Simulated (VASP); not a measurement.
**Band gap of BaBrF: cutoff, mesh and cell**

How far does the LDA gap of BaBrF depend on cutoff, mesh and cell? The starting structure is a measured crystal structure from the Crystallography Open Database. Cell and atoms stay as given unless a step says otherwise.

Program: VASP 6.6.1. Level of theory: Kohn-Sham DFT with plane waves and PAW; LDA. Results are calculated unless marked as measured.

### Step 1. The structure

The structure is tetragonal, space group P4/nmm (No. 129). The conventional cell has a = 4.508 Å, b = 4.508 Å, c = 7.441 Å, α = 90.00°, β = 90.00°, γ = 90.00°. Nearest to Ba lie 4 F at 2.67 Å and 6 Br at 3.40 to 4.03 Å. Nearest to Br lie 6 Ba at 3.40 to 4.03 Å and 4 F at 3.45 Å. Nearest to F lie 4 Ba at 2.67 Å. Farther neighbours and most contacts between anions are not listed.

Structure file:

```xyz
6
Lattice="4.5080 0.0000 0.0000 0.0000 4.5080 0.0000 0.0000 0.0000 7.4410" Properties=species:S:1:pos:R:3 pbc="T T T"
Ba    0.0000    2.2540    6.0190
Ba    2.2540    0.0000    1.4220
Br    0.0000    2.2540    2.6066
Br    2.2540    0.0000    4.8344
F     2.2540    2.2540    0.0000
F     0.0000    0.0000    0.0000
```

### Step 2. Reference bands

File INCAR:

```
SYSTEM = BaBrF
PREC = Accurate
ENCUT = 460
EDIFF = 1E-06
NELM = 100
ISMEAR = 0
SIGMA = 0.03
LREAL = .FALSE.
ALGO = Normal
GGA = CA
NBANDS = 40
LORBIT = 11
LWAVE = .FALSE.
LCHARG = .FALSE.
KPAR = 4
```

File POSCAR:

```
BaBrF
1.0
    4.5080000000      0.0000000000      0.0000000000
    0.0000000000      4.5080000000      0.0000000000
    0.0000000000      0.0000000000      7.4410000000
Ba Br F
2 2 2
Direct
    0.0000000000      0.5000000000      0.8089000000
    0.5000000000      0.0000000000      0.1911000000
    0.0000000000      0.5000000000      0.3503000000
    0.5000000000      0.0000000000      0.6497000000
    0.5000000000      0.5000000000      0.0000000000
    0.0000000000      0.0000000000      0.0000000000
```

File KPOINTS:

```
Automatic mesh
0
Gamma
6 6 4
0 0 0
```

File KPOINTS_OPT:

```
Line mode
8
Line-mode
Reciprocal
  0.00000000   0.00000000   0.00000000 GAMMA
  0.00000000   0.50000000   0.00000000 X

  0.00000000   0.50000000   0.00000000 X
  0.50000000   0.50000000   0.00000000 M

  0.50000000   0.50000000   0.00000000 M
  0.00000000   0.00000000   0.00000000 GAMMA

  0.00000000   0.00000000   0.00000000 GAMMA
  0.00000000   0.00000000   0.50000000 Z

  0.00000000   0.00000000   0.50000000 Z
  0.00000000   0.50000000   0.50000000 R

  0.00000000   0.50000000   0.50000000 R
  0.50000000   0.50000000   0.50000000 A

  0.50000000   0.50000000   0.50000000 A
  0.00000000   0.00000000   0.50000000 Z

  0.00000000   0.50000000   0.00000000 X
  0.00000000   0.50000000   0.50000000 R

  0.50000000   0.50000000   0.00000000 M
  0.50000000   0.50000000   0.50000000 A
```

Potentials, in the order of the species: Ba_sv, Br and F (LDA family, release 64).

Run with:

```sh
> mpirun -np 4 vasp_std
```

Log:

```text
[banner, memory and clock lines left out]
running    4 mpi-ranks, on    1 nodes
 distrk:  each k-point on    1 cores,    4 groups
 distr:  one band on    1 cores,    1 groups

 POSCAR found type information on POSCAR BaBrF
 POSCAR found :  3 types and       6 ions
 LDA part: xc-table for (Slater(with rela. corr.)+CA(PZ))
 , standard interpolation
 POSCAR, INCAR and KPOINTS ok, starting setup
 FFT: planning ... GRIDC
 FFT: planning ... GRID_SOFT
 FFT: planning ... GRID
 WAVECAR not read
 entering main loop
       N       E                     dE             d eps       ncg     rms          rms(c)
DAV:   1     0.282607437738E+03    0.28261E+03   -0.20098E+04  2400   0.971E+02
DAV:   2    -0.154970652187E+02   -0.29810E+03   -0.28379E+03  3256   0.223E+02
DAV:   3    -0.339096306648E+02   -0.18413E+02   -0.18268E+02  3024   0.566E+01
DAV:   4    -0.343232391883E+02   -0.41361E+00   -0.41284E+00  3576   0.722E+00
DAV:   5    -0.343261230259E+02   -0.28838E-02   -0.28838E-02  3000   0.550E-01    0.928E+00
DAV:   6    -0.324238633001E+02    0.19023E+01   -0.57681E+00  2560   0.134E+01    0.492E+00
DAV:   7    -0.323511770450E+02    0.72686E-01   -0.47875E-01  2864   0.298E+00    0.267E+00
DAV:   8    -0.322891041445E+02    0.62073E-01   -0.97745E-02  2664   0.167E+00    0.450E-01
DAV:   9    -0.322858453663E+02    0.32588E-02   -0.14648E-02  3288   0.664E-01    0.157E-01
DAV:  10    -0.322859951946E+02   -0.14983E-03   -0.30377E-03  2720   0.252E-01    0.646E-02
DAV:  11    -0.322859751141E+02    0.20080E-04   -0.26568E-04  3088   0.850E-02    0.333E-02
DAV:  12    -0.322859693734E+02    0.57407E-05   -0.64342E-05  2800   0.379E-02    0.847E-03
DAV:  13    -0.322859686201E+02    0.75332E-06   -0.40758E-06  3096   0.119E-02
   1 F= -.32285969E+02 E0= -.32285969E+02  d E =-.455643E-13
 Start KPOINTS_OPT (optional k-point list driver)
k-point batch [1-30\72]
       N       E                     dE             ncg
DAV:   1    -0.250440551579E+04   -0.24107E+05     2400
DAV:   2    -0.112592042558E+05   -0.87548E+04     3336
DAV:   3    -0.117833904645E+05   -0.52419E+03     3056
DAV:   4    -0.117943589789E+05   -0.10969E+02     3616
DAV:   5    -0.117944090592E+05   -0.50080E-01     3016
DAV:   6    -0.117944103884E+05   -0.13292E-02     3400
DAV:   7    -0.117944103996E+05   -0.11145E-04     2616
DAV:   8    -0.117944104000E+05   -0.43444E-06     2104
[...]
k-point batch [61-72\72]
       N       E                     dE             ncg
DAV:   1     0.182838175954E+05   -0.16379E+05      960
DAV:   2     0.147810352408E+05   -0.35028E+04     1400
DAV:   3     0.145834221104E+05   -0.19761E+03     1216
DAV:   4     0.145795836465E+05   -0.38385E+01     1408
DAV:   5     0.145795541517E+05   -0.29495E-01     1208
DAV:   6     0.145795529288E+05   -0.12229E-02     1328
DAV:   7     0.145795529220E+05   -0.68489E-05     1064
DAV:   8     0.145795529217E+05   -0.22593E-06      888
```

Wall time 2.3 min (4 MPI ranks of AMD EPYC 7R43, shared host); peak memory 1.2 GiB; 9.3 min of CPU time.

The logs omit lines about the potential files and the build; timing stands in the text.

Parts of OUTCAR (step 2):

```text
ion  position               nearest neighbor table
   1  0.000  0.500  0.809-   5 2.67   6 2.67   6 2.67   5 2.67   4 3.40   4 3.40   4 3.40   4 3.40
                             3 3.41   2 4.27   2 4.27   2 4.27   2 4.27
   2  0.500  0.000  0.191-   5 2.67   6 2.67   5 2.67   6 2.67   3 3.40   3 3.40   3 3.40   3 3.40
                             4 3.41   1 4.27   1 4.27   1 4.27   1 4.27
   3  0.000  0.500  0.350-   2 3.40   2 3.40   2 3.40   2 3.40   1 3.41
   4  0.500  0.000  0.650-   1 3.40   1 3.40   1 3.40   1 3.40   2 3.41
   5  0.500  0.500  0.000-   1 2.67   2 2.67   2 2.67   1 2.67
   6  0.000  0.000  0.000-   1 2.67   2 2.67   1 2.67   2 2.67

  LATTYP: Found a simple tetragonal cell.
 ALAT       =     4.5080000000
 C/A-ratio  =     1.6506211180

 Subroutine GETGRP returns: Found 16 space group operations
 (whereof  8 operations were pure point group operations)

The static configuration has the point symmetry D_2d.
 The point group associated with its full space group is D_4h.

 Found     30 irreducible k-points:

   k-points           NKPTS =     30   k-points in BZ     NKDIM =     30   number of bands    NBANDS=     40

   dimension x,y,z NGX =    32 NGY =   32 NGZ =   54
   dimension x,y,z NGXF=    64 NGYF=   64 NGZF=  108

   ENCUT  =  460.0 eV  33.81 Ry    5.81 a.u.   7.88  7.88 13.01*2*pi/ulx,y,z

   NELECT =      48.0000    total number of electrons

 k-points in reciprocal lattice and weights: Automatic mesh
   0.00000000  0.00000000  0.00000000       0.007
   0.16666667  0.00000000  0.00000000       0.028
   0.33333333  0.00000000  0.00000000       0.028
   0.50000000  0.00000000  0.00000000       0.014
   0.16666667  0.16666667  0.00000000       0.028
   0.33333333  0.16666667  0.00000000       0.056
   0.50000000  0.16666667  0.00000000       0.028
   0.33333333  0.33333333  0.00000000       0.028
   0.50000000  0.33333333  0.00000000       0.028
[...]
0.50000000  0.33333333  0.50000000       0.028
   0.50000000  0.50000000  0.50000000       0.007

 average (electrostatic) potential at core
       1 -36.2497       2 -36.2497       3 -69.2205       4 -69.2205       5 -77.0465
       6 -77.0465

 E-fermi :   0.1984

 k-point     1 :       0.0000    0.0000    0.0000
  band No.  band energies     occupation
    ...
     20      -0.7622      2.00000
     21      -0.7622      2.00000
     22      -0.0006      2.00000
     23       0.0565      2.00000
     24       0.0565      2.00000
     25       4.6839      0.00000
     26       5.0837      0.00000
     27       5.9230      0.00000
     28       6.3244      0.00000
     29       6.3616      0.00000
    ...

 k-point     2 :       0.1667    0.0000    0.0000
  band No.  band energies     occupation
    ...
     20      -0.8678      2.00000
     21      -0.7820      2.00000
     22      -0.2550      2.00000
     23      -0.0782      2.00000
     24      -0.0252      2.00000
     25       5.1545      0.00000
     26       5.6428      0.00000
     27       5.9561      0.00000
     28       6.4462      0.00000
     29       6.6271      0.00000
    ...

 k-point     3 :       0.3333    0.0000    0.0000
  band No.  band energies     occupation
    ...
     20      -1.0393      2.00000
     21      -0.7752      2.00000
     22      -0.4770      2.00000
     23      -0.3702      2.00000
     24      -0.1167      2.00000
     25       5.8977      0.00000
     26       5.9832      0.00000
     27       6.1698      0.00000
     28       6.3441      0.00000
     29       6.3811      0.00000
    ...

  Total       -2.8916796     -2.8916796     -2.7833100      0.0000000     -0.0000000      0.0000000
  in kB      -30.6380865    -30.6380865    -29.4898829      0.0000000     -0.0000000      0.0000000
  external PRESSURE =     -30.2553520 kB  Pullay stress =       0.0000000 kB

  energy-cutoff  :      460.00
  volume of cell :      151.22
      direct lattice vectors                 reciprocal lattice vectors
     4.508000000  0.000000000  0.000000000     0.221827862  0.000000000  0.000000000
     0.000000000  4.508000000  0.000000000     0.000000000  0.221827862  0.000000000
     0.000000000  0.000000000  7.441000000     0.000000000  0.000000000  0.134390539

 POSITION                                       TOTAL-FORCE (eV/Angst)
 -----------------------------------------------------------------------------------
      0.00000      2.25400      6.01902         0.000000      0.000000      0.088174
      2.25400      0.00000      1.42198        -0.000000      0.000000     -0.088174
      0.00000      2.25400      2.60658        -0.000000      0.000000     -0.021984
      2.25400      0.00000      4.83442         0.000000      0.000000      0.021984
      2.25400      2.25400      0.00000         0.000000      0.000000      0.000000
      0.00000      0.00000      0.00000         0.000000     -0.000000      0.000000
 -----------------------------------------------------------------------------------
    total drift:                                0.000000     -0.000000     -0.000000

  FREE ENERGIE OF THE ION-ELECTRON SYSTEM (eV)
  ---------------------------------------------------
  free  energy   TOTEN  =       -32.2859686201 eV

  energy  without entropy=      -32.2859686201  energy(sigma->0) =      -32.28596862

 total charge
# of ion       s       p       d       tot
------------------------------------------
    1        1.996   5.614   0.236   7.846
    2        1.996   5.614   0.236   7.846
    3        1.603   3.280   0.004   4.887
    4        1.603   3.280   0.004   4.887
    5        1.737   4.338   0.000   6.075
    6        1.737   4.338   0.000   6.075
--------------------------------------------------
tot         10.672  26.465   0.480  37.617

[... 3 further parts left out ...]
```

Spin-orbit coupling is off here; with elements this heavy it can split and shift levels by tenths of an eV. At this level the cell is under a tension of 3.0 GPa, so at these settings it is away from equilibrium.

The reference gap is 4.627 eV.

### Step 3. Bands with cell and atoms relaxed by LDA

Against step 2 the input has another starting structure. The cell comes from a relaxation at this level, not shown (142.66 Å³).

INCAR is that of step 2.

File POSCAR:

```
BaBrF
1.0
    4.4300881548      0.0000000000      0.0000000000
    0.0000000000      4.4300881548      0.0000000000
    0.0000000000      0.0000000000      7.2691633969
Ba Br F
2 2 2
Direct
    0.0000000000      0.5000000000      0.8068729708
    0.5000000000      0.0000000000      0.1931270292
    0.0000000000      0.5000000000      0.3507673728
    0.5000000000      0.0000000000      0.6492326272
    0.5000000000      0.5000000000      0.0000000000
    0.0000000000      0.0000000000      0.0000000000
```

KPOINTS is that of step 2.

KPOINTS_OPT is that of step 2.

Run with:

```sh
> mpirun -np 4 vasp_std
```

Log:

```text
[... set-up lines as in an earlier step ...]
 entering main loop
       N       E                     dE             d eps       ncg     rms          rms(c)
DAV:   1     0.279031570808E+03    0.27903E+03   -0.20271E+04  2400   0.975E+02
DAV:   2    -0.175643750138E+02   -0.29660E+03   -0.28339E+03  3368   0.226E+02
DAV:   3    -0.339913075690E+02   -0.16427E+02   -0.16301E+02  2984   0.537E+01
DAV:   4    -0.343942579616E+02   -0.40295E+00   -0.40233E+00  3616   0.687E+00
[...]
DAV:  11    -0.323534390141E+02   -0.30771E-05   -0.23766E-04  3104   0.778E-02    0.353E-02
DAV:  12    -0.323534316406E+02    0.73735E-05   -0.55931E-05  2784   0.369E-02    0.769E-03
DAV:  13    -0.323534315186E+02    0.12196E-06   -0.34690E-06  3104   0.103E-02
   1 F= -.32353432E+02 E0= -.32353432E+02  d E =-.349790E-24
 Start KPOINTS_OPT (optional k-point list driver)
k-point batch [1-30\72]
       N       E                     dE             ncg
DAV:   1    -0.202860780496E+04   -0.22896E+05     2400
DAV:   2    -0.107581558539E+05   -0.87295E+04     3360
DAV:   3    -0.112815412306E+05   -0.52339E+03     3048
DAV:   4    -0.112926948990E+05   -0.11154E+02     3624
DAV:   5    -0.112927696261E+05   -0.74727E-01     3024
DAV:   6    -0.112927721611E+05   -0.25350E-02     3344
DAV:   7    -0.112927722292E+05   -0.68129E-04     2680
DAV:   8    -0.112927722327E+05   -0.35116E-05     2096
DAV:   9    -0.112927722329E+05   -0.20959E-06     1920
[...]
k-point batch [61-72\72]
       N       E                     dE             ncg
DAV:   1     0.193442114301E+05   -0.16702E+05      960
DAV:   2     0.158376889059E+05   -0.35065E+04     1368
DAV:   3     0.156456994178E+05   -0.19199E+03     1256
DAV:   4     0.156416174342E+05   -0.40820E+01     1440
DAV:   5     0.156415872474E+05   -0.30187E-01     1184
DAV:   6     0.156415861761E+05   -0.10714E-02     1312
DAV:   7     0.156415861220E+05   -0.54072E-04     1056
DAV:   8     0.156415861189E+05   -0.30469E-05      920
DAV:   9     0.156415861188E+05   -0.18168E-06      744
```

It took 2 min on 4 MPI ranks; peak memory 1.2 GiB.

OUTCAR, selected parts (step 3):

```text
  Total       -0.3785139     -0.3785139     -0.3742404      0.0000000     -0.0000000      0.0000000
  in kB       -4.2509235     -4.2509235     -4.2029289      0.0000000     -0.0000000      0.0000000
  external PRESSURE =      -4.2349253 kB  Pullay stress =       0.0000000 kB

 POSITION                                       TOTAL-FORCE (eV/Angst)
 -----------------------------------------------------------------------------------
      0.00000      2.21504      5.86529         0.000000     -0.000000      0.000806
      2.21504      0.00000      1.40387        -0.000000      0.000000     -0.000806
      0.00000      2.21504      2.54979        -0.000000      0.000000      0.002296
      2.21504      0.00000      4.71938         0.000000      0.000000     -0.002296
      2.21504      2.21504      0.00000         0.000000      0.000000      0.000000
      0.00000      0.00000      0.00000         0.000000      0.000000      0.000000
 -----------------------------------------------------------------------------------
    total drift:                                0.000000     -0.000000     -0.000000

  FREE ENERGIE OF THE ION-ELECTRON SYSTEM (eV)
  ---------------------------------------------------
  free  energy   TOTEN  =       -32.3534315186 eV

  energy  without entropy=      -32.3534315186  energy(sigma->0) =      -32.35343152

[... 1 part as in an earlier step ...]

[... 2 further parts left out ...]
[key lines of the parts left out:]
E-fermi :   0.6313
```

With cell and atoms relaxed by LDA the gap is 4.551 eV, -0.077 eV from the reference.

### Step 4. Bands with no band path

Against step 2 the input has no band path (also changed: NBANDS).

Edit INCAR of step 3 so:

```diff
@@ -10,3 +10,3 @@
 GGA = CA
-NBANDS = 40
+NBANDS = 30
 LORBIT = 11
```

File POSCAR:

```
BaBrF
1.0
    4.5080000000      0.0000000000      0.0000000000
    0.0000000000      4.5080000000      0.0000000000
    0.0000000000      0.0000000000      7.4410000000
Ba Br F
2 2 2
Direct
    0.0000000000      0.5000000000      0.8089000000
    0.5000000000      0.0000000000      0.1911000000
    0.0000000000      0.5000000000      0.3503000000
    0.5000000000      0.0000000000      0.6497000000
    0.5000000000      0.5000000000      0.0000000000
    0.0000000000      0.0000000000      0.0000000000
```

KPOINTS is that of step 3.

Run with:

```sh
> mpirun -np 4 vasp_std
```

Log:

```text
[... set-up lines as in an earlier step ...]
 entering main loop
       N       E                     dE             d eps       ncg     rms          rms(c)
DAV:   1     0.328108272788E+03    0.32811E+03   -0.20938E+04  1800   0.130E+03
DAV:   2    -0.126828612624E+02   -0.34079E+03   -0.32909E+03  2620   0.278E+02
DAV:   3    -0.336792452921E+02   -0.20996E+02   -0.20918E+02  2146   0.773E+01
DAV:   4    -0.343181156567E+02   -0.63887E+00   -0.63817E+00  2778   0.109E+01
[...]
DAV:  12    -0.322859735654E+02    0.10638E-04   -0.26909E-04  2130   0.917E-02    0.161E-02
DAV:  13    -0.322859683238E+02    0.52416E-05   -0.42296E-05  2154   0.373E-02    0.254E-03
DAV:  14    -0.322859686832E+02   -0.35939E-06   -0.29170E-06  1854   0.793E-03
   1 F= -.32285969E+02 E0= -.32285969E+02  d E =-.299139E-12
```

The job ended after 43 s (4 MPI ranks; peak memory 0.93 GiB).

From OUTCAR (step 4):

```text
  Total       -2.8958745     -2.8958745     -2.7893706      0.0000000     -0.0000000      0.0000000
  in kB      -30.6825323    -30.6825323    -29.5540962      0.0000000     -0.0000000      0.0000000
  external PRESSURE =     -30.3063869 kB  Pullay stress =       0.0000000 kB

 POSITION                                       TOTAL-FORCE (eV/Angst)
 -----------------------------------------------------------------------------------
      0.00000      2.25400      6.01902        -0.000000      0.000000      0.087976
      2.25400      0.00000      1.42198         0.000000      0.000000     -0.087976
      0.00000      2.25400      2.60658         0.000000     -0.000000     -0.021738
      2.25400      0.00000      4.83442         0.000000      0.000000      0.021738
      2.25400      2.25400      0.00000         0.000000     -0.000000      0.000000
      0.00000      0.00000      0.00000         0.000000      0.000000      0.000000
 -----------------------------------------------------------------------------------
    total drift:                                0.000000     -0.000000     -0.000000

  FREE ENERGIE OF THE ION-ELECTRON SYSTEM (eV)
  ---------------------------------------------------
  free  energy   TOTEN  =       -32.2859686832 eV

  energy  without entropy=      -32.2859686832  energy(sigma->0) =      -32.28596868

[... 1 part as in an earlier step ...]

[... 2 further parts left out ...]
[key lines of the parts left out:]
E-fermi :   0.1922
```

With no band path the gap is 4.627 eV, +0.000 eV from the reference, read on the mesh alone.

(Continued in part 2 of 2.)

[Lines on the potential files, build, host, timing and source positions are cut from VASP's logs without a mark.]

[Logs are printed without paths, hosts, clocks, repeated set-up lines and the standing remarks that a program may print on its own settings, such as how far it seeks lower states.]

[Hosts, paths, dates, database ids (printed as entryN), source tags and the programs' standing remarks are cut or masked in the printed files.]
